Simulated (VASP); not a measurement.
# TiPd2 (Immm) in VASP: single point with PBEsol

Aim: the single point of TiPd2 with PBEsol.

All numbers are computed with VASP 6.6.1; they aren't measurements. Logs are shortened: lines on timing, memory, paths and dates and some standing lists are left out, and cuts for length are marked.

### 1 The cell of the first run

The typed cell holds 3 atoms: a = 4.917 Å, b = 4.917 Å, c = 4.917 Å, α = 142.17°, β = 142.29°, γ = 54.49°.

### 2 Single point, PBEsol (strained)

INCAR

```
ALGO     = Fast           # electronic algorithm
EDIFF    = 1E-6           # SCF threshold, eV
ENCUT    = 520            # plane-wave cutoff, eV
GGA      = PS             # functional
ISIF     = 2              # what is computed and relaxed
ISMEAR   = 0              # smearing method
LASPH    = True           # aspherical terms in the spheres
LCHARG   = False          # write CHGCAR
LREAL    = False          # projectors in reciprocal space
LWAVE    = False          # write WAVECAR
NBANDS   = 23             # bands
NELM     = 80             # most SCF steps
PREC     = Accurate       # precision mode
SIGMA    = 0.1            # smearing width, eV
```

KPOINTS

```
k-points
0
Gamma
  18 18 18
```

POSCAR

```
TiPd2
1.0
   -1.5939638004      1.5892656723      4.3717578096
    1.5939638004     -1.5892656723      4.3717578096
    1.5939638004      1.5892656723     -4.3717578096
Ti Pd
1 2
Direct
    0.0000000000      0.0000000000      0.0000000000
    0.6491618913      0.6491618913      0.0000000000
    0.3508381087      0.3508381087      0.0000000000
```

Potentials or basis: VASP PAW PBE potentials, release 64 (Ti_sv, Pd).

Started as:

```sh
$ cat potpaw_PBE.64/Ti_sv/POTCAR potpaw_PBE.64/Pd/POTCAR > POTCAR
$ mpirun -np 1 vasp_std > vasp.out
```

OUTCAR:

```text
EDIFF = 1E-6
   ENCUT = 520
   GGA = PS
   ISIF = 2
   ISMEAR = 0
   LASPH = True
   LREAL = False
   NELM = 80
   PREC = Accurate

 ion  position               nearest neighbor table
   1  0.000  0.000  0.000-   2 2.60   2 2.60   2 2.60   3 2.60   2 2.60   3 2.60   3 2.60   3 2.60
                             2 3.07   3 3.07
   2  0.649  0.649  0.000-   1 2.60   1 2.60   1 2.60   1 2.60   3 2.61   3 2.86   3 2.86   3 2.86
                             3 2.86   1 3.07
   3  0.351  0.351  0.000-   1 2.60   1 2.60   1 2.60   1 2.60   2 2.61   2 2.86   2 2.86   2 2.86
                             2 2.86   1 3.07

  LATTYP: Found a body centered orthorhombic cell.
 ALAT       =     3.1785313446
 B/A-ratio  =     1.0029561628
 C/A-ratio  =     2.7508036484

  Lattice vectors:

 A1 = (  -1.5939638004,  -1.5892656723,   4.3717578096)
 A2 = (   1.5939638004,   1.5892656723,   4.3717578096)
 A3 = (  -1.5939638004,   1.5892656723,  -4.3717578096)

Analysis of symmetry for initial positions (statically):
=====================================================================
 Subroutine PRICEL returns:
 Original cell was already a primitive cell.

 Routine SETGRP: Setting up the symmetry group for a
 body centered orthorhombic supercell.

 Subroutine GETGRP returns: Found  8 space group operations
 (whereof  8 operations were pure point group operations)
 out of a pool of  8 trial point group operations.

The static configuration has the point symmetry D_2h.

Analysis of symmetry for dynamics (positions and initial velocities):
=====================================================================
 Subroutine PRICEL returns:
 Original cell was already a primitive cell.

 Routine SETGRP: Setting up the symmetry group for a
 body centered orthorhombic supercell.

 Subroutine GETGRP returns: Found  8 space group operations
 (whereof  8 operations were pure point group operations)
 out of a pool of  8 trial point group operations.

The dynamic configuration has the point symmetry D_2h.

 Subroutine INISYM returns: Found  8 space group operations
 (whereof  8 operations are pure point group operations),
 and found     1 'primitive' translations

----------------------------------------------------------------------------------------

[... 84 lines left out ...]
 SYSTEM =  unknown system
   PREC   = accura    normal or accurate (medium, high low for compatibility)
   ISTART =      0    job   : 0-new  1-cont  2-samecut
   ICHARG =      2    charge: 1-file 2-atom 10-const
   ISPIN  =      1    spin polarized calculation?
   LNONCOLLINEAR =      F non collinear calculations
   LSORBIT =      F    spin-orbit coupling
   LASPH  =      T    aspherical Exc in radial PAW
   ENCUT  =  520.0 eV  38.22 Ry    6.18 a.u.   9.14  9.14  9.14*2*pi/ulx,y,z
   NELM   =     80;   NELMIN=  2; NELMDL= -5     # of ELM steps
   EDIFF  = 0.1E-05   stopping-criterion for ELM
   LREAL  =      F    real-space projection
   EDIFFG = 0.1E-04   stopping-criterion for IOM
   NSW    =      0    number of steps for IOM
   IBRION =     -1    ionic relax: 0-MD 1-quasi-New 2-CG
   NFREE  =      0    steps in history (QN), initial steepest desc. (CG)
   ISIF   =      2    stress and relaxation
   ISYM   =      2    0-nonsym 1-usesym 2-fastsym
   POTIM  = 0.5000    time-step for ionic-motion
   TEBEG  =    0.0;   TEEND  =   0.0 temperature during run
   PSTRESS=    0.0 pullay stress
   NELECT =      32.0000    total number of electrons
   NUPDOWN=      -1.0000    fix difference up-down
   EMIN   =  10.00;   EMAX   =-10.00  energy-range for DOS
   EFERMI =   0.00;   METHOD = LEGACY
   ISMEAR =     0;   SIGMA  =   0.10  broadening in eV -4-tet -1-fermi 0-gaus
   EFERMI_NEDOS =   21; number of points for ismear=-14 and -15
   IALGO  =     68    algorithm
   IMIX   =      4    mixing-type and parameters
     AMIX     =   0.40;   BMIX     =  1.00
     AMIX_MAG =   1.60;   BMIX_MAG =  1.00
  volume/ion in A,a.u.               =      14.77        99.65
  Fermi-wavevector in a.u.,A,eV,Ry     =   1.468908  2.775833 29.357148  2.157690
  Thomas-Fermi vector in A             =   2.584349
   LORBIT       =      0    0 simple, 1 ext, 2 COOP (PROOUT), +10 PAW based schemes
   GGA     = PS    functional components
   LHFCALC =     F    Hartree Fock is set to
   AEXX    =    0.0000 exact exchange contribution
   IVDW    =     0    specifies the selected vdW correction
   LEPSILON=     F    determine dielectric tensor
   LRPA    =     F    only Hartree local field effects (RPA)
 non-spin polarized calculation
 RMM-DIIS sequential band-by-band and
 Gauss-broadening in eV      SIGMA  =   0.10
  energy-cutoff  :      520.00
  volume of cell :       44.30
 maximum number of plane-waves:      1216
 NGX is ok and might be reduce to    40
   NGX = 19   NGY = 19   NGZ = 19

 number of electron      32.0000000 magnetization

 Free energy of the ion-electron system (eV)
  ---------------------------------------------------
  ext. energy  EPLUGINS =         0.00000000
  ---------------------------------------------------
  free energy    TOTEN  =       -22.09556192 eV

  energy without entropy =      -22.08696075  energy(sigma->0) =      -22.09126133

 E-fermi :  10.2153     XC(G=0): -13.0493

 val. band max:       10.2150422873   @ k =  -0.3333   0.3889   0.1667
 cond. band min:      10.2184506905   @ k =  -0.1111   0.3889   0.1111
 fundamental gap:      0.0034084033
 Fermi energy:        10.2152622128

 k-point     1 :       0.0000    0.0000    0.0000
  band No.  band energies     occupation
      1     -46.8239      2.00000
      2     -23.1847      2.00000
      3     -23.0913      2.00000
      4     -23.0895      2.00000
      5       2.7806      2.00000
      6       5.7018      2.00000
[... 613 lines left out ...]
     22      15.9879      0.00000
     23      18.9451      0.00000

 [... further k-points ...]
[... 5 lines left out ...]
  --------------------------------------------------------------------------------------
  -------------------------------------------------------------------------------------
  Total        0.8929806      0.8483030      1.5103223      0.0000000      0.0000000      0.0000000
  in kB       32.2969537     30.6810724     54.6247138      0.0000000      0.0000000      0.0000000
  external PRESSURE =      39.2009133 kB  Pullay stress =       0.0000000 kB

 VOLUME and BASIS-vectors are now :
 -----------------------------------------------------------------------------
  energy-cutoff  :      520.00
  volume of cell :       44.30
      direct lattice vectors                 reciprocal lattice vectors
    -1.593963800  1.589265672  4.371757810     0.000000000  0.314610709  0.114370471
     1.593963800 -1.589265672  4.371757810     0.313683410  0.000000000  0.114370471
     1.593963800  1.589265672 -4.371757810     0.313683410  0.314610709  0.000000000

 POSITION                                       TOTAL-FORCE (eV/Angst)
 -----------------------------------------------------------------------------------
      0.00000      0.00000      0.00000        -0.000000     -0.000000      0.000000
      0.00000      0.00000      5.67596        -0.000000     -0.000000      1.257334
      0.00000      0.00000      3.06756         0.000000      0.000000     -1.257334
 -----------------------------------------------------------------------------------
    total drift:                                0.000000     -0.000000      0.000000

  FREE ENERGIE OF THE ION-ELECTRON SYSTEM (eV)
  ---------------------------------------------------
  free  energy   TOTEN  =       -22.0955619194 eV

  energy  without entropy=      -22.0869607483  energy(sigma->0) =      -22.09126133
```

stdout:

```text
POSCAR found type information on POSCAR TiPd
 POSCAR found :  2 types and       3 ions
 scaLAPACK will be used
 -----------------------------------------------------------------------------
|                                                                             |
|                                                                             |
[... 53 lines left out ...]
WARNING in EDDRMM: call to ZHEGV failed, returncode =   6  3      8
WARNING in EDDRMM: call to ZHEGV failed, returncode =   6  3      8
WARNING in EDDRMM: call to ZHEGV failed, returncode =   6  3     21
WARNING in EDDRMM: call to ZHEGV failed, returncode =   8  4     13
WARNING in EDDRMM: call to ZHEGV failed, returncode =   6  3      9
WARNING in EDDRMM: call to ZHEGV failed, returncode =   6  3      5
WARNING in EDDRMM: call to ZHEGV failed, returncode =   8  4      3
WARNING in EDDRMM: call to ZHEGV failed, returncode =   6  3     18
```

Run time: 26 min. Hardware: 1 thread of Intel Xeon 6975P-C (Granite Rapids), shared host; peak memory 0.93 GiB.

Results:

```yaml
Free_energy: -22.0956 eV
Pressure: 3.9 GPa
Largest_force: 1.257 eV/Å
Band_gap_on_the_k_mesh: zero (bands 16 and 17 overlap by 0.92 eV)
```

Forces on the atoms (eV/Å):
```
Ti   0.000  0.000  0.000
Pd   0.000  0.000  1.257
Pd   0.000  0.000 -1.257
```

Caveat: the cell differs from its parent crystal (strained); the cell stands under pressure; the PAW data sets were made with another functional, which shifts forces and pressure a little.
